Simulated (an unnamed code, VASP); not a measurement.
# Cross-check of HfRu between VASP and the unnamed code, part 2 of 2

Aim: how closely do two programs agree when they are given the same cell, functional and k mesh? The cell is taken from a series of runs on this material, whose earlier steps may have relaxed, scaled, displaced or heated it; both programs get it as it stands.

VASP 6.6.1 and the unnamed code.

So far: The structure; the unnamed code: zone-centre phonons, PBEsol.

**3. VASP: zone-centre phonons, PBEsol**

Level of this step: PBEsol; plane waves and PAW (Hf_pv, Ru_pv) (VASP).

The same cell, functional, mesh and smearing now go to VASP, with its own data sets.

Lines of VASP's logs that name or quote its potential files are left out.

Contents of INCAR:

```
SYSTEM = HfRu
PREC = Accurate
ENCUT = 500
EDIFF = 1E-08
NELM = 120
ISMEAR = 1
SIGMA = 0.2
LREAL = .FALSE.
ALGO = Normal
GGA = PS
NBANDS = 18
LASPH = .TRUE.
LORBIT = 11
LWAVE = .FALSE.
LCHARG = .FALSE.
ISIF = 2
IBRION = 8
GGA_COMPAT = .FALSE.
KPAR = 2
```

Contents of POSCAR:

```
HfRu
1.0
    3.2403685209      0.0000000000      0.0000000000
    0.0000000000      3.2403685209      0.0000000000
    0.0000000000      0.0000000000      3.2403685209
Hf Ru
1 1
Direct
    0.0000000000      0.0000000000      0.0000000000
    0.5000000000      0.5000000000      0.5000000000
```

Contents of KPOINTS:

```
Automatic mesh
0
Gamma
16 16 16
0 0 0
```

PAW data sets: Hf_pv and Ru_pv (PBE family, release 64).

Started as:

```console
> mpirun -np 2 vasp_std
```

Numbers of over 12 decimals in the logs are rounded to 6 here.

Log:

```text
[banner, memory and clock lines left out]
running    2 mpi-ranks, on    1 nodes
 distrk:  each k-point on    1 cores,    2 groups
 distr:  one band on    1 cores,    1 groups

 POSCAR found type information on POSCAR HfRu
 POSCAR found :  2 types and       2 ions
|                                                                             |
|               ----> ADVICE to this user running VASP <----                  |
|                                                                             |
|     You enforced a specific xc type in the INCAR file but a different       |
|     [... a line on the potential file left out ...]
|     I HOPE YOU KNOW WHAT YOU ARE DOING!                                     |
|                                                                             |

 LDA part: xc-table for (Slater+PW92), standard interpolation
 POSCAR, INCAR and KPOINTS ok, starting setup
 FFT: planning ... GRIDC
 FFT: planning ... GRID_SOFT
 FFT: planning ... GRID
 WAVECAR not read
 entering main loop
       N       E                     dE             d eps       ncg     rms          rms(c)
DAV:   1     0.158368423685E+03    0.15837E+03   -0.14060E+04  5948   0.132E+03
DAV:   2    -0.192313441477E+02   -0.17760E+03   -0.17448E+03  6750   0.368E+02
DAV:   3    -0.232169201964E+02   -0.39856E+01   -0.39535E+01  6942   0.503E+01
DAV:   4    -0.232550105813E+02   -0.38090E-01   -0.38048E-01  6988   0.477E+00
DAV:   5    -0.232555246530E+02   -0.51407E-03   -0.51405E-03  6822   0.509E-01    0.638E+01
DAV:   6    -0.225321936924E+02    0.72333E+00   -0.29815E+00  6228   0.125E+01    0.312E+01
DAV:   7    -0.229590727537E+02   -0.42688E+00   -0.76620E+00  6382   0.131E+01    0.241E+01
DAV:   8    -0.222284823425E+02    0.73059E+00   -0.43865E+00  6324   0.116E+01    0.357E+00
DAV:   9    -0.222259216090E+02    0.25607E-02   -0.67425E-02  6262   0.209E+00    0.278E+00
DAV:  10    -0.222255859452E+02    0.33566E-03   -0.11009E-03  7022   0.215E-01    0.322E-01
DAV:  11    -0.222255830322E+02    0.29131E-05   -0.19450E-04  6422   0.806E-02    0.147E-01
DAV:  12    -0.222255736761E+02    0.93561E-05   -0.34449E-05  6422   0.370E-02    0.240E-02
DAV:  13    -0.222255737417E+02   -0.65594E-07   -0.18897E-06  7362   0.102E-02    0.338E-03
DAV:  14    -0.222255735739E+02    0.16778E-06   -0.61834E-08  7074   0.216E-03    0.710E-03
DAV:  15    -0.222255736329E+02   -0.58951E-07   -0.21021E-08  5338   0.124E-03    0.349E-04
DAV:  16    -0.222255736421E+02   -0.92678E-08   -0.12956E-09  3148   0.269E-04
   1 F= -.22225574E+02 E0= -.22225546E+02  d E =-.844247E-04
 Linear response reoptimize wavefunctions to high precision
DAV:   1    -0.222255736444E+02   -0.22751E-08   -0.29469E-10  3230   0.136E-04
DAV:   2    -0.222255736444E+02   -0.13642E-11   -0.46008E-11  3114   0.514E-05
 Linear response DOF=           2
 Linear response progress:
  Degree of freedom:   1/  2
       N       E                     dE             d eps       ncg     rms          rms(c)
RMM:   1    -0.217721538029E+00   -0.21772E+00    0.41363E+00 15963   0.108E+01
RMM:   2    -0.220524290320E+00   -0.28028E-02   -0.34147E-02 21693   0.107E+00    0.609E-01
RMM:   3    -0.219943187165E+00    0.58110E-03   -0.18961E-03 25305   0.177E-01    0.171E-01
RMM:   4    -0.219570517416E+00    0.37267E-03   -0.17390E-04 29615   0.595E-02    0.171E-01
RMM:   5    -0.219154574970E+00    0.41594E-03   -0.33246E-05 27866   0.400E-02    0.256E-02
RMM:   6    -0.219117372109E+00    0.37203E-04   -0.52709E-06 28523   0.150E-02    0.154E-02
RMM:   7    -0.219085919841E+00    0.31452E-04   -0.21264E-06 30884   0.551E-03    0.102E-02
RMM:   8    -0.219091427284E+00   -0.55074E-05   -0.13514E-05 27146   0.350E-03    0.273E-03
RMM:   9    -0.219090907926E+00    0.51936E-06   -0.71292E-06 31933   0.108E-03    0.163E-03
RMM:  10    -0.219091255236E+00   -0.34731E-06   -0.42274E-06 30547   0.385E-04    0.355E-04
RMM:  11    -0.219091396424E+00   -0.14119E-06   -0.26644E-06 31077   0.181E-04    0.131E-04
RMM:  12    -0.219091480815E+00   -0.84391E-07   -0.16949E-06 34168   0.920E-05    0.127E-05
RMM:  13    -0.219091520296E+00   -0.39481E-07   -0.96428E-07 32107   0.516E-05    0.296E-05
RMM:  14    -0.219091530744E+00   -0.10448E-07   -0.59836E-07 30230   0.335E-05    0.168E-05
RMM:  15    -0.219091536933E+00   -0.61893E-08   -0.34659E-07 26474   0.235E-05    0.383E-06
RMM:  16    -0.219091544430E+00   -0.74975E-08   -0.21725E-07 23740   0.183E-05    0.170E-06
RMM:  17    -0.219091544236E+00    0.19410E-09   -0.12944E-07 19433   0.151E-05    0.940E-07
RMM:  18    -0.219091545114E+00   -0.87785E-09   -0.79808E-08 17493   0.134E-05    0.950E-07
 first order change of Fermi-energy  -0.81824E-03
 force on displaced ion       1 direction 1 :  -5.876  -0.000   0.000
 Linear response progress:
  Degree of freedom:   2/  2
       N       E                     dE             d eps       ncg     rms          rms(c)
RMM:   1    -0.556598991998E+00   -0.55660E+00    0.36146E+00 15789   0.518E+01
RMM:   2    -0.664729843700E+00   -0.10813E+00   -0.14054E-01 21954   0.264E+00    0.345E-01
RMM:   3    -0.664588804432E+00    0.14104E-03   -0.31399E-03 24943   0.350E-01    0.197E-01
RMM:   4    -0.664066873199E+00    0.52193E-03   -0.47441E-04 24840   0.167E-01    0.378E-02
RMM:   5    -0.663995102371E+00    0.71771E-04   -0.50150E-05 26591   0.451E-02    0.262E-02
RMM:   6    -0.663972270011E+00    0.22832E-04   -0.11152E-05 24746   0.207E-02    0.146E-02
RMM:   7    -0.663951724075E+00    0.20546E-04   -0.27164E-06 25280   0.114E-02    0.160E-03
RMM:   8    -0.663953031949E+00   -0.13079E-05   -0.13122E-06 28398   0.424E-03    0.117E-03
RMM:   9    -0.663952915694E+00    0.11625E-06   -0.82864E-07 27627   0.153E-03    0.312E-04
RMM:  10    -0.663953590860E+00   -0.67517E-06   -0.46172E-07 29514   0.709E-04    0.141E-04
RMM:  11    -0.663954369290E+00   -0.77843E-06   -0.22988E-07 28120   0.405E-04    0.652E-05
RMM:  12    -0.663954385878E+00   -0.16588E-07   -0.14277E-07 28417   0.239E-04    0.363E-05
RMM:  13    -0.663954435841E+00   -0.49964E-07   -0.89948E-08 29405   0.151E-04    0.491E-06
RMM:  14    -0.663954384193E+00    0.51648E-07   -0.50520E-08 28288   0.951E-05    0.660E-06
RMM:  15    -0.663954388366E+00   -0.41728E-08   -0.33345E-08 24454   0.646E-05    0.728E-06
 first order change of Fermi-energy   0.12721E-02
 force on displaced ion       2 direction 1 :  -5.897  -0.000  -0.000
 Linear response finished
```

Parts of OUTCAR (step 3):

```text
ion  position               nearest neighbor table
   1  0.000  0.000  0.000-   2 2.81   2 2.81   2 2.81   2 2.81   2 2.81   2 2.81   2 2.81   2 2.81

  LATTYP: Found a simple cubic cell.
 ALAT       =     3.2403685209

 Subroutine GETGRP returns: Found 48 space group operations
 (whereof 48 operations were pure point group operations)

The static configuration has the point symmetry O_h .

 Found    165 irreducible k-points:

   k-points           NKPTS =    165   k-points in BZ     NKDIM =    165   number of bands    NBANDS=     18

   dimension x,y,z NGX =    24 NGY =   24 NGZ =   24
   dimension x,y,z NGXF=    48 NGYF=   48 NGZF=   48

   ENCUT  =  500.0 eV  36.75 Ry    6.06 a.u.   5.91  5.91  5.91*2*pi/ulx,y,z

   NELECT =      24.0000    total number of electrons

 k-points in reciprocal lattice and weights: Automatic mesh
   0.00000000  0.00000000  0.00000000       0.000
   0.06250000  0.00000000  0.00000000       0.001
   0.12500000  0.00000000  0.00000000       0.001
   0.18750000  0.00000000  0.00000000       0.001
   0.25000000  0.00000000  0.00000000       0.001
   0.31250000  0.00000000  0.00000000       0.001
   0.37500000  0.00000000  0.00000000       0.001
   0.43750000  0.00000000  0.00000000       0.001
   0.50000000  0.00000000  0.00000000       0.001
[...]
0.50000000  0.50000000  0.43750000       0.001
   0.50000000  0.50000000  0.50000000       0.000

 average (electrostatic) potential at core
       1 -33.6761       2 -71.1498

  Total       -1.4806752     -1.4806752     -1.4806752     -0.0000000     -0.0000000      0.0000000
  in kB      -69.7247849    -69.7247849    -69.7247849     -0.0000000     -0.0000000      0.0000000
  external PRESSURE =     -69.7247849 kB  Pullay stress =       0.0000000 kB

  energy-cutoff  :      500.00
  volume of cell :       34.02
      direct lattice vectors                 reciprocal lattice vectors
     3.240368521  0.000000000  0.000000000     0.308606874  0.000000000  0.000000000
     0.000000000  3.240368521  0.000000000     0.000000000  0.308606874  0.000000000
     0.000000000  0.000000000  3.240368521     0.000000000  0.000000000  0.308606874

 POSITION                                       TOTAL-FORCE (eV/Angst)
 -----------------------------------------------------------------------------------
      0.00000      0.00000      0.00000         0.000000      0.000000      0.000000
      1.62018      1.62018      1.62018         0.000000      0.000000      0.000000
 -----------------------------------------------------------------------------------
    total drift:                                0.000000      0.000000     -0.000000

 Eigenvectors and eigenvalues of the dynamical matrix
 ----------------------------------------------------

   1 f  =    4.722856 THz    29.674578 2PiTHz  157.537510 cm-1    19.532153 meV
             X         Y         Z           dx          dy          dz
      0.000000  0.000000  0.000000     0.000000    0.600591   -0.000000
      1.620184  1.620184  1.620184     0.000000   -0.799557    0.000000

   2 f  =    4.722856 THz    29.674578 2PiTHz  157.537510 cm-1    19.532153 meV
             X         Y         Z           dx          dy          dz
      0.000000  0.000000  0.000000     0.600591   -0.000000   -0.000000
      1.620184  1.620184  1.620184    -0.799557    0.000000    0.000000

   3 f  =    4.722856 THz    29.674578 2PiTHz  157.537510 cm-1    19.532153 meV
             X         Y         Z           dx          dy          dz
      0.000000  0.000000  0.000000    -0.000000   -0.000000   -0.600591
      1.620184  1.620184  1.620184     0.000000    0.000000    0.799557

   4 f/i=    0.004047 THz     0.025430 2PiTHz    0.135004 cm-1     0.016738 meV
             X         Y         Z           dx          dy          dz
      0.000000  0.000000  0.000000    -0.799557    0.000000   -0.000000
      1.620184  1.620184  1.620184    -0.600591    0.000000    0.000000

   5 f/i=    0.004047 THz     0.025430 2PiTHz    0.135004 cm-1     0.016738 meV
             X         Y         Z           dx          dy          dz
      0.000000  0.000000  0.000000    -0.000000   -0.799557    0.000000
      1.620184  1.620184  1.620184    -0.000000   -0.600591    0.000000

   6 f/i=    0.004047 THz     0.025430 2PiTHz    0.135004 cm-1     0.016738 meV
             X         Y         Z           dx          dy          dz
      0.000000  0.000000  0.000000    -0.000000   -0.000000   -0.799557
      1.620184  1.620184  1.620184     0.000000    0.000000   -0.600591

 ELASTIC MODULI CONTR FROM IONIC RELAXATION (kBar)
 Direction    XX          YY          ZZ          XY          YZ          ZX
 --------------------------------------------------------------------------------
 XX           0.0000      0.0000      0.0000      0.0000      0.0000      0.0000
 YY           0.0000      0.0000      0.0000      0.0000      0.0000      0.0000
 ZZ           0.0000      0.0000      0.0000      0.0000      0.0000      0.0000
 XY           0.0000      0.0000      0.0000      0.0000      0.0000      0.0000
 YZ           0.0000      0.0000      0.0000      0.0000      0.0000      0.0000
 ZX           0.0000      0.0000      0.0000      0.0000      0.0000      0.0000
 --------------------------------------------------------------------------------
```

**4. Comparison**

Known differences besides the potentials themselves: VASP's run holds the zone centre alone; the data sets hold 42 valence electrons in the unnamed code (on its PAW soft_1 files) and 24 in VASP; the cutoff is 420 eV in the unnamed code and 500 eV in VASP; the unnamed code makes its cores anew for this functional, VASP keeps those of its PBE data sets. Total energies have different zeros and are not compared.

The two programs side by side:

```tsv
quantity	unnamed code	VASP	difference
optical mode 1 to 3 (cm⁻¹)	159.3	157.5	+1.14 %
```

Modes are paired by rising frequency, not by their patterns, so a pair may set unlike modes beside each other; they are those without the splitting of longitudinal modes.

**5. Results**

```yaml
r_m_s_difference_of_the_optical_zone_centre_modes_each_program_s_sorted_by_frequency_zone_centre_phonons_pbesol: 1.8 cm⁻¹
difference_in_optical_mode_1_to_3_zone_centre_phonons_pbesol: +1.1 %
```

The r.m.s. difference of the optical zone-centre modes, each program's sorted by frequency is 1.8 cm⁻¹ (zone-centre phonons, PBEsol). The data sets hold unlike numbers of valence electrons (42 in the unnamed code and 24 in VASP), so part of the differences may come from the potentials. Among the rows given in per cent, the largest difference of the zone-centre phonons, PBEsol pair is in optical mode 1 to 3, +1.1 %. Such differences can come from data sets, numerical settings and the points named under the comparisons, not from the functional's error against experiment.

[Lines on the potential files, build, host, timing and source positions are cut from VASP's logs without a mark.]

[Logs are printed without paths, hosts, clocks, repeated set-up lines and the standing remarks that a program may print on its own settings, such as how far it seeks lower states.]

[Hosts, paths, dates, database ids (printed as entryN), source tags and the programs' standing remarks are cut or masked in the printed files.]

[VASP runs that did not converge can be left out without a line of their own.]
